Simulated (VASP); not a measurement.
# MgPd (Pm-3m) in VASP: single point with PBEsol

Aim: the single point of MgPd with PBEsol.

Program: VASP 6.6.1. These are calculated values, not measurements. Logs are shortened: lines on timing, memory, paths and dates and some standing lists are left out, and cuts for length are marked.

### Step 1. Starting point

The structure is cubic, space group Pm-3m (No. 221). The conventional cell has a = 3.160 Å, b = 3.160 Å, c = 3.160 Å, α = 90.00°, β = 90.00°, γ = 90.00°. Mg (site symmetry m-3m) has 8 Pd at 2.74 Å as nearest neighbours. Pd (site symmetry m-3m) has 8 Mg at 2.74 Å as nearest neighbours.

### Step 2. Single point, PBEsol

File INCAR:

```
SYSTEM = MgPd
  PREC = Accurate
  ENCUT = 520
  EDIFF = 1E-6
  ISMEAR = 0
  SIGMA = 0.15
  LREAL = .FALSE.
  LASPH = .TRUE.
  NELM = 80
  ALGO = Fast
  ISIF = 2
  LWAVE = .FALSE.
  LCHARG = .FALSE.
  GGA = PS
  NBANDS = 13
```

File KPOINTS:

```
Automatic mesh
0
G
  16 16 16
  0 0 0
```

File POSCAR:

```
MgPd
1.0
    3.1600000000      0.0000000000      0.0000000000
    0.0000000000      3.1600000000      0.0000000000
    0.0000000000      0.0000000000      3.1600000000
Mg Pd
1 1
Direct
    0.0000000000      0.0000000000      0.0000000000
    0.5000000000      0.5000000000      0.5000000000
```

Potentials or basis: VASP PAW PBE potentials, release 64 (Mg, Pd).

Run with:

```bash
> cat potpaw_PBE.64/Mg/POTCAR potpaw_PBE.64/Pd/POTCAR > POTCAR
> mpirun -np 1 vasp_std > vasp.out
```

OUTCAR:

```text
SYSTEM = MgPd
   PREC = Accurate
   ENCUT = 520
   EDIFF = 1E-6
   ISMEAR = 0
   LREAL = .FALSE.
   LASPH = .TRUE.
   NELM = 80
   ISIF = 2
   GGA = PS

 ion  position               nearest neighbor table
   1  0.000  0.000  0.000-   2 2.74   2 2.74   2 2.74   2 2.74   2 2.74   2 2.74   2 2.74   2 2.74

   2  0.500  0.500  0.500-   1 2.74   1 2.74   1 2.74   1 2.74   1 2.74   1 2.74   1 2.74   1 2.74

  LATTYP: Found a simple cubic cell.
 ALAT       =     3.1600000000

  Lattice vectors:

 A1 = (   3.1600000000,   0.0000000000,   0.0000000000)
 A2 = (   0.0000000000,   3.1600000000,   0.0000000000)
 A3 = (   0.0000000000,   0.0000000000,   3.1600000000)

Analysis of symmetry for initial positions (statically):
=====================================================================
 Subroutine PRICEL returns:
 Original cell was already a primitive cell.

 Routine SETGRP: Setting up the symmetry group for a
 simple cubic supercell.

 Subroutine GETGRP returns: Found 48 space group operations
[... 9 lines left out ...]

 Routine SETGRP: Setting up the symmetry group for a
 simple cubic supercell.

 Subroutine GETGRP returns: Found 48 space group operations
[... 11 lines left out ...]
                                     Primitive cell

  volume of cell :      31.5545

  direct lattice vectors                    reciprocal lattice vectors
     3.160000000  0.000000000  0.000000000     0.316455696  0.000000000  0.000000000
     0.000000000  3.160000000  0.000000000     0.000000000  0.316455696  0.000000000
     0.000000000  0.000000000  3.160000000     0.000000000  0.000000000  0.316455696

  length of vectors
     3.160000000  3.160000000  3.160000000     0.316455696  0.316455696  0.316455696

  position of ions in fractional coordinates (direct lattice)
     0.000000000  0.000000000  0.000000000
     0.500000000  0.500000000  0.500000000

  ion indices of the primitive-cell ions
   primitive index   ion index
                 1           1
                 2           2

----------------------------------------------------------------------------------------

 KPOINTS: Automatic mesh

Automatic generation of k-mesh.
 Grid dimensions read from file:
 generate k-points for:   16   16   16

 Generating k-lattice:

  Cartesian coordinates                     Fractional coordinates (reciprocal lattice)
     0.019778481  0.000000000  0.000000000     0.062500000  0.000000000  0.000000000
     0.000000000  0.019778481  0.000000000     0.000000000  0.062500000  0.000000000
     0.000000000  0.000000000  0.019778481     0.000000000  0.000000000  0.062500000

  Length of vectors
     0.019778481  0.019778481  0.019778481

  Shift w.r.t. Gamma in fractional coordinates (k-lattice)
     0.000000000  0.000000000  0.000000000

 Subroutine IBZKPT returns following result:
 ===========================================

 Found    165 irreducible k-points:

 Following reciprocal coordinates:
            Coordinates               Weight
  0.000000  0.000000  0.000000      1.000000
  0.062500  0.000000  0.000000      6.000000
  0.125000  0.000000  0.000000      6.000000
  0.187500  0.000000  0.000000      6.000000
  0.250000  0.000000  0.000000      6.000000
  0.312500  0.000000  0.000000      6.000000
[... 16 lines left out ...]
  0.437500  0.125000  0.000000     24.000000
  0.500000  0.125000  0.000000     12.000000
 [... further k-points ...]
   k-points           NKPTS =    165   k-points in BZ     NKDIM =    165   number of bands    NBANDS=     13
   number of dos      NEDOS =    301   number of ions     NIONS =      2
   total plane-waves  NPLWV =  13824
   dimension x,y,z NGX =    24 NGY =   24 NGZ =   24
   dimension x,y,z NGXF=    48 NGYF=   48 NGZF=   48
   ions per type =               1   1
   NGX,Y,Z   is equivalent  to a cutoff of  12.63, 12.63, 12.63 a.u.
   NGXF,Y,Z  is equivalent  to a cutoff of  25.25, 25.25, 25.25 a.u.
 SYSTEM =  MgPd
   PREC   = accura    normal or accurate (medium, high low for compatibility)
   ISTART =      0    job   : 0-new  1-cont  2-samecut
   ICHARG =      2    charge: 1-file 2-atom 10-const
   ISPIN  =      1    spin polarized calculation?
   LNONCOLLINEAR =      F non collinear calculations
   LSORBIT =      F    spin-orbit coupling
   LASPH  =      T    aspherical Exc in radial PAW
   ENCUT  =  520.0 eV  38.22 Ry    6.18 a.u.   5.88  5.88  5.88*2*pi/ulx,y,z
   NELM   =     80;   NELMIN=  2; NELMDL= -5     # of ELM steps
   EDIFF  = 0.1E-05   stopping-criterion for ELM
   LREAL  =      F    real-space projection
   EDIFFG = 0.1E-04   stopping-criterion for IOM
   NSW    =      0    number of steps for IOM
   IBRION =     -1    ionic relax: 0-MD 1-quasi-New 2-CG
   NFREE  =      0    steps in history (QN), initial steepest desc. (CG)
   ISIF   =      2    stress and relaxation
   ISYM   =      2    0-nonsym 1-usesym 2-fastsym
   POTIM  = 0.5000    time-step for ionic-motion
   TEBEG  =    0.0;   TEEND  =   0.0 temperature during run
   PSTRESS=    0.0 pullay stress
   NELECT =      12.0000    total number of electrons
   NUPDOWN=      -1.0000    fix difference up-down
   EMIN   =  10.00;   EMAX   =-10.00  energy-range for DOS
   EFERMI =   0.00;   METHOD = LEGACY
   ISMEAR =     0;   SIGMA  =   0.15  broadening in eV -4-tet -1-fermi 0-gaus
   EFERMI_NEDOS =   21; number of points for ismear=-14 and -15
   IALGO  =     68    algorithm
   IMIX   =      4    mixing-type and parameters
     AMIX     =   0.40;   BMIX     =  1.00
     AMIX_MAG =   1.60;   BMIX_MAG =  1.00
  volume/ion in A,a.u.               =      15.78       106.47
  Fermi-wavevector in a.u.,A,eV,Ry     =   1.186082  2.241371 19.140557  1.406791
  Thomas-Fermi vector in A             =   2.322263
   LORBIT       =      0    0 simple, 1 ext, 2 COOP (PROOUT), +10 PAW based schemes
   GGA     = PS    functional components
   LHFCALC =     F    Hartree Fock is set to
   AEXX    =    0.0000 exact exchange contribution
   IVDW    =     0    specifies the selected vdW correction
   LEPSILON=     F    determine dielectric tensor
   LRPA    =     F    only Hartree local field effects (RPA)
 non-spin polarized calculation
 RMM-DIIS sequential band-by-band and
 Gauss-broadening in eV      SIGMA  =   0.15
  energy-cutoff  :      520.00
  volume of cell :       31.55
 maximum number of plane-waves:       876
 NGX is ok and might be reduce to    24
   NGX = 11   NGY = 11   NGZ = 11

 number of electron      12.0000002 magnetization

 Free energy of the ion-electron system (eV)
  ---------------------------------------------------
  ext. energy  EPLUGINS =         0.00000000
  ---------------------------------------------------
  free energy    TOTEN  =        -9.09236714 eV

  energy without entropy =       -9.08375573  energy(sigma->0) =       -9.08806144

 E-fermi :   6.6829     XC(G=0): -11.3435

 val. band max:        6.6605652682   @ k =   0.5000   0.2500   0.2500
 cond. band min:       6.6852560814   @ k =   0.4375   0.1250   0.0000
 fundamental gap:      0.0246908133
 Fermi energy:         6.6829064446

 k-point     1 :       0.0000    0.0000    0.0000
  band No.  band energies     occupation
      1      -0.9847      2.00000
      2       2.6196      2.00000
      3       2.6196      2.00000
      4       4.6141      2.00000
      5       4.6141      2.00000
      6       4.6141      2.00000
      7      13.6919      0.00000
      8      13.6919      0.00000
      9      13.6919      0.00000
     10      16.4827      0.00000
     11      16.4827      0.00000
     12      21.0870      0.00000
     13      26.1050      0.00000

 k-point     2 :       0.0625    0.0000    0.0000
  band No.  band energies     occupation
      1      -0.9198      2.00000
      2       2.6327      2.00000
      3       2.6472      2.00000
      4       4.5807      2.00000
      5       4.5807      2.00000
      6       4.6179      2.00000
      7      13.0867      0.00000
      8      13.7816      0.00000
      9      13.7816      0.00000
     10      16.4342      0.00000
     11      16.9763      0.00000
     12      21.3188      0.00000
     13      25.7197      0.00000

 k-point     3 :       0.1250    0.0000    0.0000
  band No.  band energies     occupation
      1      -0.7272      2.00000
      2       2.6702      2.00000
      3       2.7261      2.00000
      4       4.4879      2.00000
      5       4.4879      2.00000
      6       4.6286      2.00000
      7      11.9024      0.00000
      8      14.0425      0.00000
      9      14.0425      0.00000
     10      16.2951      0.00000
     11      17.7959      0.00000
     12      22.0434      0.00000
     13      24.8560      0.00000

 k-point     4 :       0.1875    0.0000    0.0000
  band No.  band energies     occupation
      1      -0.4150      2.00000
      2       2.7273      2.00000
      3       2.8452      2.00000
      4       4.3546      2.00000
      5       4.3546      2.00000
      6       4.6447      2.00000
      7      10.6188      0.00000
      8      14.4518      0.00000
      9      14.4518      0.00000
     10      16.0847      0.00000
     11      18.4705      0.00000
     12      23.2479      0.00000
     13      23.8336      0.00000

 k-point     5 :       0.2500    0.0000    0.0000
  band No.  band energies     occupation
      1       0.0020      2.00000
      2       2.7963      2.00000
      3       2.9850      2.00000
      4       4.2051      2.00000
      5       4.2051      2.00000
      6       4.6638      2.00000
      7       9.3744      0.00000
      8      14.9780      0.00000
      9      14.9780      0.00000
     10      15.8336      0.00000
     11      18.9922      0.00000
     12      22.7873      0.00000
     13      22.7873      0.00000
[... 257 lines left out ...]
 k-point    22 :       0.3750    0.1250    0.0000
  band No.  band energies     occupation
      1       1.2374      2.00000
      2       2.9666      2.00000
      3       3.1373      2.00000
      4       3.9645      2.00000
      5       4.0908      2.00000
      6       4.5777      2.00000
      7       7.4438      0.00000
      8      14.0317      0.00000
      9      15.9579      0.00000
     10      16.6234      0.00000
     11      19.4948      0.00000
     12      20.9485      0.00000
     13      21.4404      0.00000

 k-point    23 :       0.4375    0.1250    0.0000
  band No.  band energies     occupation
      1       1.6932      2.00000
      2       2.8960      2.00000
      3       3.0991      2.00000
      4       3.8900      2.00000
      5       4.2711      2.00000
      6       4.5890      2.00000
      7       6.6853      0.98233
      8      14.5294      0.00000
      9      15.6263      0.00000
     10      17.2221      0.00000
     11      19.0094      0.00000
     12      20.1889      0.00000
     13      21.9404      0.00000

 k-point    24 :       0.5000    0.1250    0.0000
  band No.  band energies     occupation
      1       1.9081      2.00000
      2       2.8055      2.00000
      3       3.0994      2.00000
      4       3.8643      2.00000
      5       4.3799      2.00000
      6       4.5930      2.00000
      7       6.3767      1.99611
      8      14.8215      0.00000
      9      15.4000      0.00000
     10      17.5085      0.00000
     11      18.8305      0.00000
     12      19.8500      0.00000
     13      22.4149      0.00000

 [... further k-points ...]
[... 5 lines left out ...]
  --------------------------------------------------------------------------------------
  -------------------------------------------------------------------------------------
  Total       -0.3335917     -0.3335917     -0.3335917     -0.0000000     -0.0000000      0.0000000
  in kB      -16.9380960    -16.9380960    -16.9380960     -0.0000000     -0.0000000      0.0000000
  external PRESSURE =     -16.9380960 kB  Pullay stress =       0.0000000 kB

 VOLUME and BASIS-vectors are now :
 -----------------------------------------------------------------------------
  energy-cutoff  :      520.00
  volume of cell :       31.55
      direct lattice vectors                 reciprocal lattice vectors
     3.160000000  0.000000000  0.000000000     0.316455696  0.000000000  0.000000000
     0.000000000  3.160000000  0.000000000     0.000000000  0.316455696  0.000000000
     0.000000000  0.000000000  3.160000000     0.000000000  0.000000000  0.316455696

 POSITION                                       TOTAL-FORCE (eV/Angst)
 -----------------------------------------------------------------------------------
      0.00000      0.00000      0.00000         0.000000      0.000000      0.000000
      1.58000      1.58000      1.58000         0.000000      0.000000      0.000000
 -----------------------------------------------------------------------------------
    total drift:                                0.000000     -0.000000     -0.000000

  FREE ENERGIE OF THE ION-ELECTRON SYSTEM (eV)
  ---------------------------------------------------
  free  energy   TOTEN  =        -9.0923671394 eV

  energy  without entropy=       -9.0837557334  energy(sigma->0) =       -9.08806144
```

Wall time 26 s (1 thread of Intel Xeon Platinum 8259CL at 2.50GHz (Skylake/Cascade Lake), shared host); peak memory 0.19 GiB.

Results:

- Free energy: -9.0924 eV
- Pressure: -1.7 GPa
- Band gap on the k mesh: none (metal or under the smearing width)

Caveat: the PAW data sets were made with another functional, which shifts forces and pressure a little.
